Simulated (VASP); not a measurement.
# BeNi (Pm-3m) in VASP: further runs

Runs on BeNi. Level: PBEsol. Tasks: relaxation of cell and atoms.

Everything below comes from runs of VASP 6.6.1. Logs are shortened: lines on timing, memory, paths and dates and some standing lists are left out, and cuts for length are marked.

### 1 The cell of the first run

Symmetry: Pm-3m, No. 221, cubic system. The conventional cell has a = 2.584 Å, b = 2.584 Å, c = 2.584 Å, α = 90.00°, β = 90.00°, γ = 90.00°. Be (site symmetry m-3m) has 8 Ni at 2.24 Å and 6 Be at 2.58 Å within 3.0 Å. Ni (site symmetry m-3m) has 8 Be at 2.24 Å and 6 Ni at 2.58 Å within 3.0 Å.

### 2 Relaxation of cell and atoms, PBEsol, target pressure 1 GPa, at which the enthalpy is minimised

Contents of INCAR:

```
SYSTEM = BeNi
  PREC = Accurate
  ENCUT = 600
  EDIFF = 1E-7
  ISMEAR = -1
  SIGMA = 0.08
  LREAL = .False.
  LASPH = .True.
  NELM = 60
  ALGO = Normal
  ISIF = 3
  LWAVE = .False.
  LCHARG = .False.
  GGA = PS
  IBRION = 2
  NSW = 100
  EDIFFG = -0.002
  PSTRESS = 10.0
```

Contents of KPOINTS:

```
regular mesh
0
Gamma
  18 18 18
  0 0 0
```

Contents of POSCAR:

```
BeNi
1.0
    2.5835161329      0.0000000000      0.0000000000
    0.0000000000      2.5835161329      0.0000000000
    0.0000000000      0.0000000000      2.5835161329
Be Ni
1 1
Direct
    0.0000000000      0.0000000000      0.0000000000
    0.5000000000      0.5000000000      0.5000000000
```

Potentials or basis: VASP PAW PBE potentials, release 64 (Be, Ni).

Started as:

```
$ cat potpaw_PBE.64/Be/POTCAR potpaw_PBE.64/Ni/POTCAR > POTCAR
$ mpirun -np 1 vasp_std > vasp.out
```

OUTCAR:

```text
SYSTEM = BeNi
   PREC = Accurate
   ENCUT = 600
   EDIFF = 1E-7
   ISMEAR = -1
   LREAL = .False.
   LASPH = .True.
   NELM = 60
   ISIF = 3
   GGA = PS
   IBRION = 2
   NSW = 100
   EDIFFG = -0.002
   PSTRESS = 10.0

 ion  position               nearest neighbor table
   1  0.000  0.000  0.000-   2 2.24   2 2.24   2 2.24   2 2.24   2 2.24   2 2.24   2 2.24   2 2.24

   2  0.500  0.500  0.500-   1 2.24   1 2.24   1 2.24   1 2.24   1 2.24   1 2.24   1 2.24   1 2.24

  LATTYP: Found a simple cubic cell.
 ALAT       =     2.5835161329

  Lattice vectors:

 A1 = (   2.5835161329,   0.0000000000,   0.0000000000)
 A2 = (   0.0000000000,   2.5835161329,   0.0000000000)
 A3 = (   0.0000000000,   0.0000000000,   2.5835161329)

Analysis of symmetry for initial positions (statically):
=====================================================================
 Subroutine PRICEL returns:
 Original cell was already a primitive cell.

 Routine SETGRP: Setting up the symmetry group for a
 simple cubic supercell.

 Subroutine GETGRP returns: Found 48 space group operations
 (whereof 48 operations were pure point group operations)
 out of a pool of 48 trial point group operations.

The static configuration has the point symmetry O_h .

Analysis of symmetry for dynamics (positions and initial velocities):
=====================================================================
 Subroutine PRICEL returns:
 Original cell was already a primitive cell.

 Routine SETGRP: Setting up the symmetry group for a
 simple cubic supercell.

 Subroutine GETGRP returns: Found 48 space group operations
 (whereof 48 operations were pure point group operations)
 out of a pool of 48 trial point group operations.

The dynamic configuration has the point symmetry O_h .

 Subroutine INISYM returns: Found 48 space group operations
 (whereof 48 operations are pure point group operations),
 and found     1 'primitive' translations

----------------------------------------------------------------------------------------

                                     Primitive cell

  volume of cell :      17.2438

  direct lattice vectors                    reciprocal lattice vectors
     2.583516133  0.000000000  0.000000000     0.387069385  0.000000000  0.000000000
     0.000000000  2.583516133  0.000000000     0.000000000  0.387069385  0.000000000
     0.000000000  0.000000000  2.583516133     0.000000000  0.000000000  0.387069385

  length of vectors
     2.583516133  2.583516133  2.583516133     0.387069385  0.387069385  0.387069385

  position of ions in fractional coordinates (direct lattice)
[... 92 lines left out ...]
   EMIN   =  10.00;   EMAX   =-10.00  energy-range for DOS
   EFERMI =   0.00;   METHOD = LEGACY
   ISMEAR =    -1;   SIGMA  =   0.08  broadening in eV -4-tet -1-fermi 0-gaus
   EFERMI_NEDOS =   21; number of points for ismear=-14 and -15
   IALGO  =     38    algorithm
   IMIX   =      4    mixing-type and parameters
     AMIX     =   0.40;   BMIX     =  1.00
     AMIX_MAG =   1.60;   BMIX_MAG =  1.00
  volume/ion in A,a.u.               =       8.62        58.18
  Fermi-wavevector in a.u.,A,eV,Ry     =   1.450744  2.741508 28.635606  2.104658
  Thomas-Fermi vector in A             =   2.568321
   LORBIT       =      0    0 simple, 1 ext, 2 COOP (PROOUT), +10 PAW based schemes
   GGA     = PS    functional components
   LHFCALC =     F    Hartree Fock is set to
   AEXX    =    0.0000 exact exchange contribution
   IVDW    =     0    specifies the selected vdW correction
   LEPSILON=     F    determine dielectric tensor
   LRPA    =     F    only Hartree local field effects (RPA)
 conjugate gradient relaxation of ions
 non-spin polarized calculation
  energy-cutoff  :      600.00
  volume of cell :       17.24
 maximum number of plane-waves:       591
 NGX is ok and might be reduce to    24
   NGX = 11   NGY = 11   NGZ = 11

--------------------------------------- Ionic step        1  -------------------------------------------

 number of electron      12.0000003 magnetization

 Free energy of the ion-electron system (eV)
  ---------------------------------------------------
  ext. energy  EPLUGINS =         0.00000000
  ---------------------------------------------------
  free energy    TOTEN  =       -11.12590807 eV

  energy without entropy =      -11.10683731  energy(sigma->0) =      -11.11637269

------------------------ aborting loop because EDIFF is reached ----------------------------------------

  FORCE on cell =-STRESS in cart. coord.  units (eV):
  Direction    XX          YY          ZZ          XY          YZ          ZX
  --------------------------------------------------------------------------------------
  -------------------------------------------------------------------------------------
  Total        0.0250257      0.0250257      0.0250257     -0.0000000      0.0000000     -0.0000000
  in kB        2.3252184      2.3252184      2.3252184     -0.0000000      0.0000000     -0.0000000
  external PRESSURE =      -7.6747816 kB  Pullay stress =      10.0000000 kB
[... 63 lines left out ...]
--------------------------------------- Ionic step        3  -------------------------------------------

 number of electron      12.0000003 magnetization

 Free energy of the ion-electron system (eV)
  ---------------------------------------------------
  ext. energy  EPLUGINS =         0.00000000
  ---------------------------------------------------
  free energy    TOTEN  =       -11.12563910 eV

  energy without entropy =      -11.10666207  energy(sigma->0) =      -11.11615059

 E-fermi :   9.2615     XC(G=0): -12.6765

 val. band max:        9.2603629574   @ k =   0.5000   0.1111   0.0556
 cond. band min:       9.2645738611   @ k =   0.5000   0.0556   0.0556
 fundamental gap:      0.0042109037
 Fermi energy:         9.2615234097

 k-point     1 :       0.0000    0.0000    0.0000
  band No.  band energies     occupation
      1      -1.2601      2.00000
      2       5.5629      2.00000
      3       5.5629      2.00000
      4       7.9178      2.00000
      5       7.9178      2.00000
      6       7.9178      2.00000
      7      16.2966      0.00000
      8      16.2966      0.00000
      9      16.2966      0.00000
     10      23.6813      0.00000
[... 287 lines left out ...]
 k-point    24 :       0.3333    0.1111    0.0000
  band No.  band energies     occupation
      1       1.0915      2.00000
      2       5.3361      2.00000
      3       5.9477      2.00000
      4       7.0033      2.00000
      5       7.1270      2.00000
      6       7.8820      2.00000
      7      10.5412      0.00000
      8      17.8630      0.00000
      9      19.5165      0.00000
     10      25.1458      0.00000

 [... further k-points ...]
[... 5 lines left out ...]
  --------------------------------------------------------------------------------------
  -------------------------------------------------------------------------------------
  Total        0.1098618      0.1098618      0.1098618     -0.0000000     -0.0000000      0.0000000
  in kB       10.2503456     10.2503456     10.2503456     -0.0000000     -0.0000000      0.0000000
  external PRESSURE =       0.2503456 kB  Pullay stress =      10.0000000 kB
[... 21 lines left out ...]
  energy  without entropy=      -11.1066620664  energy(sigma->0) =      -11.11615059

  enthalpy is  TOTEN    =       -11.0184605076 eV   P V=        0.1071785971

 reached required accuracy - stopping structural energy minimisation
```

OSZICAR:

```text
N       E                     dE             d eps       ncg     rms          rms(c)
DAV:   1     0.369508005456E+02    0.36951E+02   -0.69558E+03  4400   0.171E+03
DAV:   2    -0.126546440452E+02   -0.49605E+02   -0.47073E+02  4466   0.218E+02
[... 24 lines left out ...]
DAV:   2    -0.111269289123E+02   -0.45761E-03   -0.26749E-02  4910   0.262E+00    0.283E-01
DAV:   3    -0.111256643630E+02    0.12645E-02   -0.95247E-03  4896   0.158E+00    0.382E-02
DAV:   4    -0.111256385017E+02    0.25861E-04   -0.66376E-05  4714   0.981E-02    0.298E-03
DAV:   5    -0.111256387390E+02   -0.23733E-06   -0.13186E-06  4830   0.140E-02    0.218E-03
DAV:   6    -0.111256390508E+02   -0.31179E-06   -0.68032E-08  2700   0.289E-03    0.909E-04
DAV:   7    -0.111256391048E+02   -0.53976E-07   -0.43912E-08  2300   0.356E-03
   3 F= -.11018461E+02 E0= -.11008972E+02  d E =-.179867E-03
```

CONTCAR:

```text
BeNi
   1.00000000000000
     2.5799198671070025   -0.0000000000000000   -0.0000000000000000
    -0.0000000000000000    2.5799198671070025   -0.0000000000000000
     0.0000000000000000    0.0000000000000000    2.5799198671070025
  Be              Ni
     1     1
Direct
     0.0000000000000000    0.0000000000000000    0.0000000000000000
     0.5000000000000000    0.5000000000000000    0.5000000000000000

  0.00000000E+00  0.00000000E+00  0.00000000E+00
  0.00000000E+00  0.00000000E+00  0.00000000E+00
```

Run time: 50 s. Hardware: 1 thread of AMD EPYC 9R45 (Zen 5), shared host; peak memory 0.16 GiB.

Results:

- Free energy: -11.1256 eV
- Relaxed volume: 8.59 Å³/atom
- Relaxed cell: a = 2.580 Å, b = 2.580 Å, c = 2.580 Å, α = 90.00°, β = 90.00°, γ = 90.00°
- Space group after relaxing (to 0.1 Å): Pm-3m (No. 221)
- Energy change on relaxing (the run minimises the enthalpy): +0.1 meV/atom
- Ionic steps: 3
- Pressure after relaxing: 1.0 GPa
- Band gap on the k mesh: zero (bands 6 and 7 overlap by 6.50 eV)

Step by step:
```
step  energy change (eV)  largest force (eV/Å)  pressure (GPa)  volume (Å³)
   1              0.0000                0.0000            0.23        17.24
   2              0.0005                0.0000            1.39        17.14
   3              0.0003                0.0000            1.03        17.17
```

Final structure:
```
Be Ni
1.0
     2.57992    0.00000    0.00000
     0.00000    2.57992    0.00000
     0.00000    0.00000    2.57992
Be Ni
1 1
Direct
  0.00000 0.00000 0.00000
  0.50000 0.50000 0.50000
```

Caveat: the cell is relaxed towards a set pressure, so the run minimises the enthalpy, not the energy; the PAW data sets were made with another functional, which shifts forces and pressure a little. Spin polarisation is off, so any magnetic state and its effect on volume and gap are missing.

### 3 Relaxation of cell and atoms, PBEsol, target pressure 2 GPa, at which the enthalpy is minimised

Contents of INCAR:

```
SYSTEM = BeNi
ALGO = Normal
EDIFF = 1E-6
EDIFFG = -0.002
ENCUT = 600
GGA = PS
IBRION = 2
ISIF = 3
ISMEAR = -1
LASPH = .TRUE.
LCHARG = .FALSE.
LREAL = .FALSE.
LWAVE = .FALSE.
NELM = 60
NSW = 100
PREC = Accurate
PSTRESS = 20.0
SIGMA = 0.08
```

Contents of KPOINTS:

```
k-points
0
G
  18 18 18
  0 0 0
```

POSCAR is that of step 2.

Potentials or basis: VASP PAW PBE potentials, release 64 (Be, Ni).

Started as:

```
$ cat potpaw_PBE.64/Be/POTCAR potpaw_PBE.64/Ni/POTCAR > POTCAR
$ mpirun -np 1 vasp_std > vasp.out
```

OUTCAR:

```text
SYSTEM = BeNi
   EDIFF = 1E-6
   EDIFFG = -0.002
   ENCUT = 600
   GGA = PS
   IBRION = 2
   ISIF = 3
   ISMEAR = -1
   LASPH = .TRUE.
   LREAL = .FALSE.
   NELM = 60
   NSW = 100
   PREC = Accurate
   PSTRESS = 20.0

 ion  position               nearest neighbor table
   1  0.000  0.000  0.000-   2 2.24   2 2.24   2 2.24   2 2.24   2 2.24   2 2.24   2 2.24   2 2.24

   2  0.500  0.500  0.500-   1 2.24   1 2.24   1 2.24   1 2.24   1 2.24   1 2.24   1 2.24   1 2.24

  LATTYP: Found a simple cubic cell.
 ALAT       =     2.5835161329

  Lattice vectors:

 A1 = (   2.5835161329,   0.0000000000,   0.0000000000)
 A2 = (   0.0000000000,   2.5835161329,   0.0000000000)
 A3 = (   0.0000000000,   0.0000000000,   2.5835161329)

Analysis of symmetry for initial positions (statically):
=====================================================================
 Subroutine PRICEL returns:
 Original cell was already a primitive cell.

 Routine SETGRP: Setting up the symmetry group for a
 simple cubic supercell.

 Subroutine GETGRP returns: Found 48 space group operations
 (whereof 48 operations were pure point group operations)
 out of a pool of 48 trial point group operations.

The static configuration has the point symmetry O_h .

Analysis of symmetry for dynamics (positions and initial velocities):
=====================================================================
 Subroutine PRICEL returns:
[... 166 lines left out ...]
  Total        0.0251652      0.0251652      0.0251652      0.0000000      0.0000000      0.0000000
  in kB        2.3381745      2.3381745      2.3381745      0.0000000      0.0000000      0.0000000
  external PRESSURE =     -17.6618255 kB  Pullay stress =      20.0000000 kB
[... 63 lines left out ...]
--------------------------------------- Ionic step        3  -------------------------------------------

 number of electron      12.0000003 magnetization

 Free energy of the ion-electron system (eV)
  ---------------------------------------------------
  ext. energy  EPLUGINS =         0.00000000
  ---------------------------------------------------
  free energy    TOTEN  =       -11.12483708 eV

  energy without entropy =      -11.10597092  energy(sigma->0) =      -11.11540400

 E-fermi :   9.3263     XC(G=0): -12.7013

 val. band max:        9.3226571124   @ k =   0.5000   0.1111   0.0000
 cond. band min:       9.3264087065   @ k =   0.5000   0.1111   0.0556
 fundamental gap:      0.0037515942
 Fermi energy:         9.3263482806

 k-point     1 :       0.0000    0.0000    0.0000
  band No.  band energies     occupation
      1      -1.2301      2.00000
      2       5.6016      2.00000
      3       5.6016      2.00000
      4       7.9741      2.00000
      5       7.9741      2.00000
      6       7.9741      2.00000
      7      16.3794      0.00000
      8      16.3794      0.00000
      9      16.3794      0.00000
     10      23.7849      0.00000
[... 287 lines left out ...]
 k-point    24 :       0.3333    0.1111    0.0000
  band No.  band energies     occupation
      1       1.1269      2.00000
      2       5.3783      2.00000
      3       5.9893      2.00000
      4       7.0527      2.00000
      5       7.1773      2.00000
      6       7.9380      2.00000
      7      10.6121      0.00000
      8      17.9559      0.00000
      9      19.6134      0.00000
     10      25.2538      0.00000

 [... further k-points ...]
[... 5 lines left out ...]
  --------------------------------------------------------------------------------------
  -------------------------------------------------------------------------------------
  Total        0.2162719      0.2162719      0.2162719      0.0000000     -0.0000000      0.0000000
  in kB       20.2789475     20.2789475     20.2789475      0.0000000     -0.0000000      0.0000000
  external PRESSURE =       0.2789475 kB  Pullay stress =      20.0000000 kB
[... 21 lines left out ...]
  energy  without entropy=      -11.1059709217  energy(sigma->0) =      -11.11540400

  enthalpy is  TOTEN    =       -10.9115400763 eV   P V=        0.2132970034

 reached required accuracy - stopping structural energy minimisation
```

OSZICAR:

```text
N       E                     dE             d eps       ncg     rms          rms(c)
DAV:   1     0.369508005456E+02    0.36951E+02   -0.69558E+03  4400   0.171E+03
DAV:   2    -0.126546440452E+02   -0.49605E+02   -0.47073E+02  4466   0.218E+02
[... 23 lines left out ...]
DAV:   2    -0.111332485881E+02   -0.29205E-02   -0.17538E-01  4902   0.671E+00    0.721E-01
DAV:   3    -0.111250026868E+02    0.82459E-02   -0.61919E-02  4904   0.404E+00    0.988E-02
DAV:   4    -0.111248347377E+02    0.16795E-03   -0.43263E-04  4708   0.251E-01    0.735E-03
DAV:   5    -0.111248358755E+02   -0.11378E-05   -0.86777E-06  4786   0.360E-02    0.552E-03
DAV:   6    -0.111248369513E+02   -0.10757E-05   -0.41803E-07  2460   0.723E-03    0.240E-03
DAV:   7    -0.111248370797E+02   -0.12841E-06   -0.29350E-07  2286   0.926E-03
   3 F= -.10911540E+02 E0= -.10902107E+02  d E =-.886864E-03
```

Wall time 51 s (1 thread of AMD EPYC 9R45 (Zen 5), shared host); peak memory 0.16 GiB.

Results:

| Item | Value |
| --- | --- |
| Free energy | -11.1248 eV |
| Relaxed volume | 8.54 Å³/atom |
| Relaxed cell | a = 2.576 Å, b = 2.576 Å, c = 2.576 Å, α = 90.00°, β = 90.00°, γ = 90.00° |
| Space group after relaxing (to 0.1 Å) | Pm-3m (No. 221) |
| Energy change on relaxing (the run minimises the enthalpy) | +0.5 meV/atom |
| Ionic steps | 3 |
| Pressure after relaxing | 2.0 GPa |
| Band gap on the k mesh | zero (bands 6 and 7 overlap by 6.52 eV) |

The path:
```tsv
step	energy change (eV)	largest force (eV/Å)	pressure (GPa)	volume (Å³)
1	0.0000	0.0000	0.23	17.24
2	0.0023	0.0000	2.96	17.01
3	0.0011	0.0000	2.03	17.09
```

Final structure:
```cif
data_structure
_symmetry_space_group_name_H-M 'P 1'
_symmetry_Int_Tables_number 1
_cell_length_a 2.5757
_cell_length_b 2.5757
_cell_length_c 2.5757
_cell_angle_alpha 90.000
_cell_angle_beta 90.000
_cell_angle_gamma 90.000
_cell_volume 17.09
loop_
_atom_site_label
_atom_site_type_symbol
_atom_site_fract_x
_atom_site_fract_y
_atom_site_fract_z
_atom_site_occupancy
Be1 Be 0.00000 0.00000 0.00000 1
Ni1 Ni 0.50000 0.50000 0.50000 1
```

Caveat: the cell is relaxed towards a set pressure, so the run minimises the enthalpy, not the energy; the PAW data sets were made with another functional, which shifts forces and pressure a little.
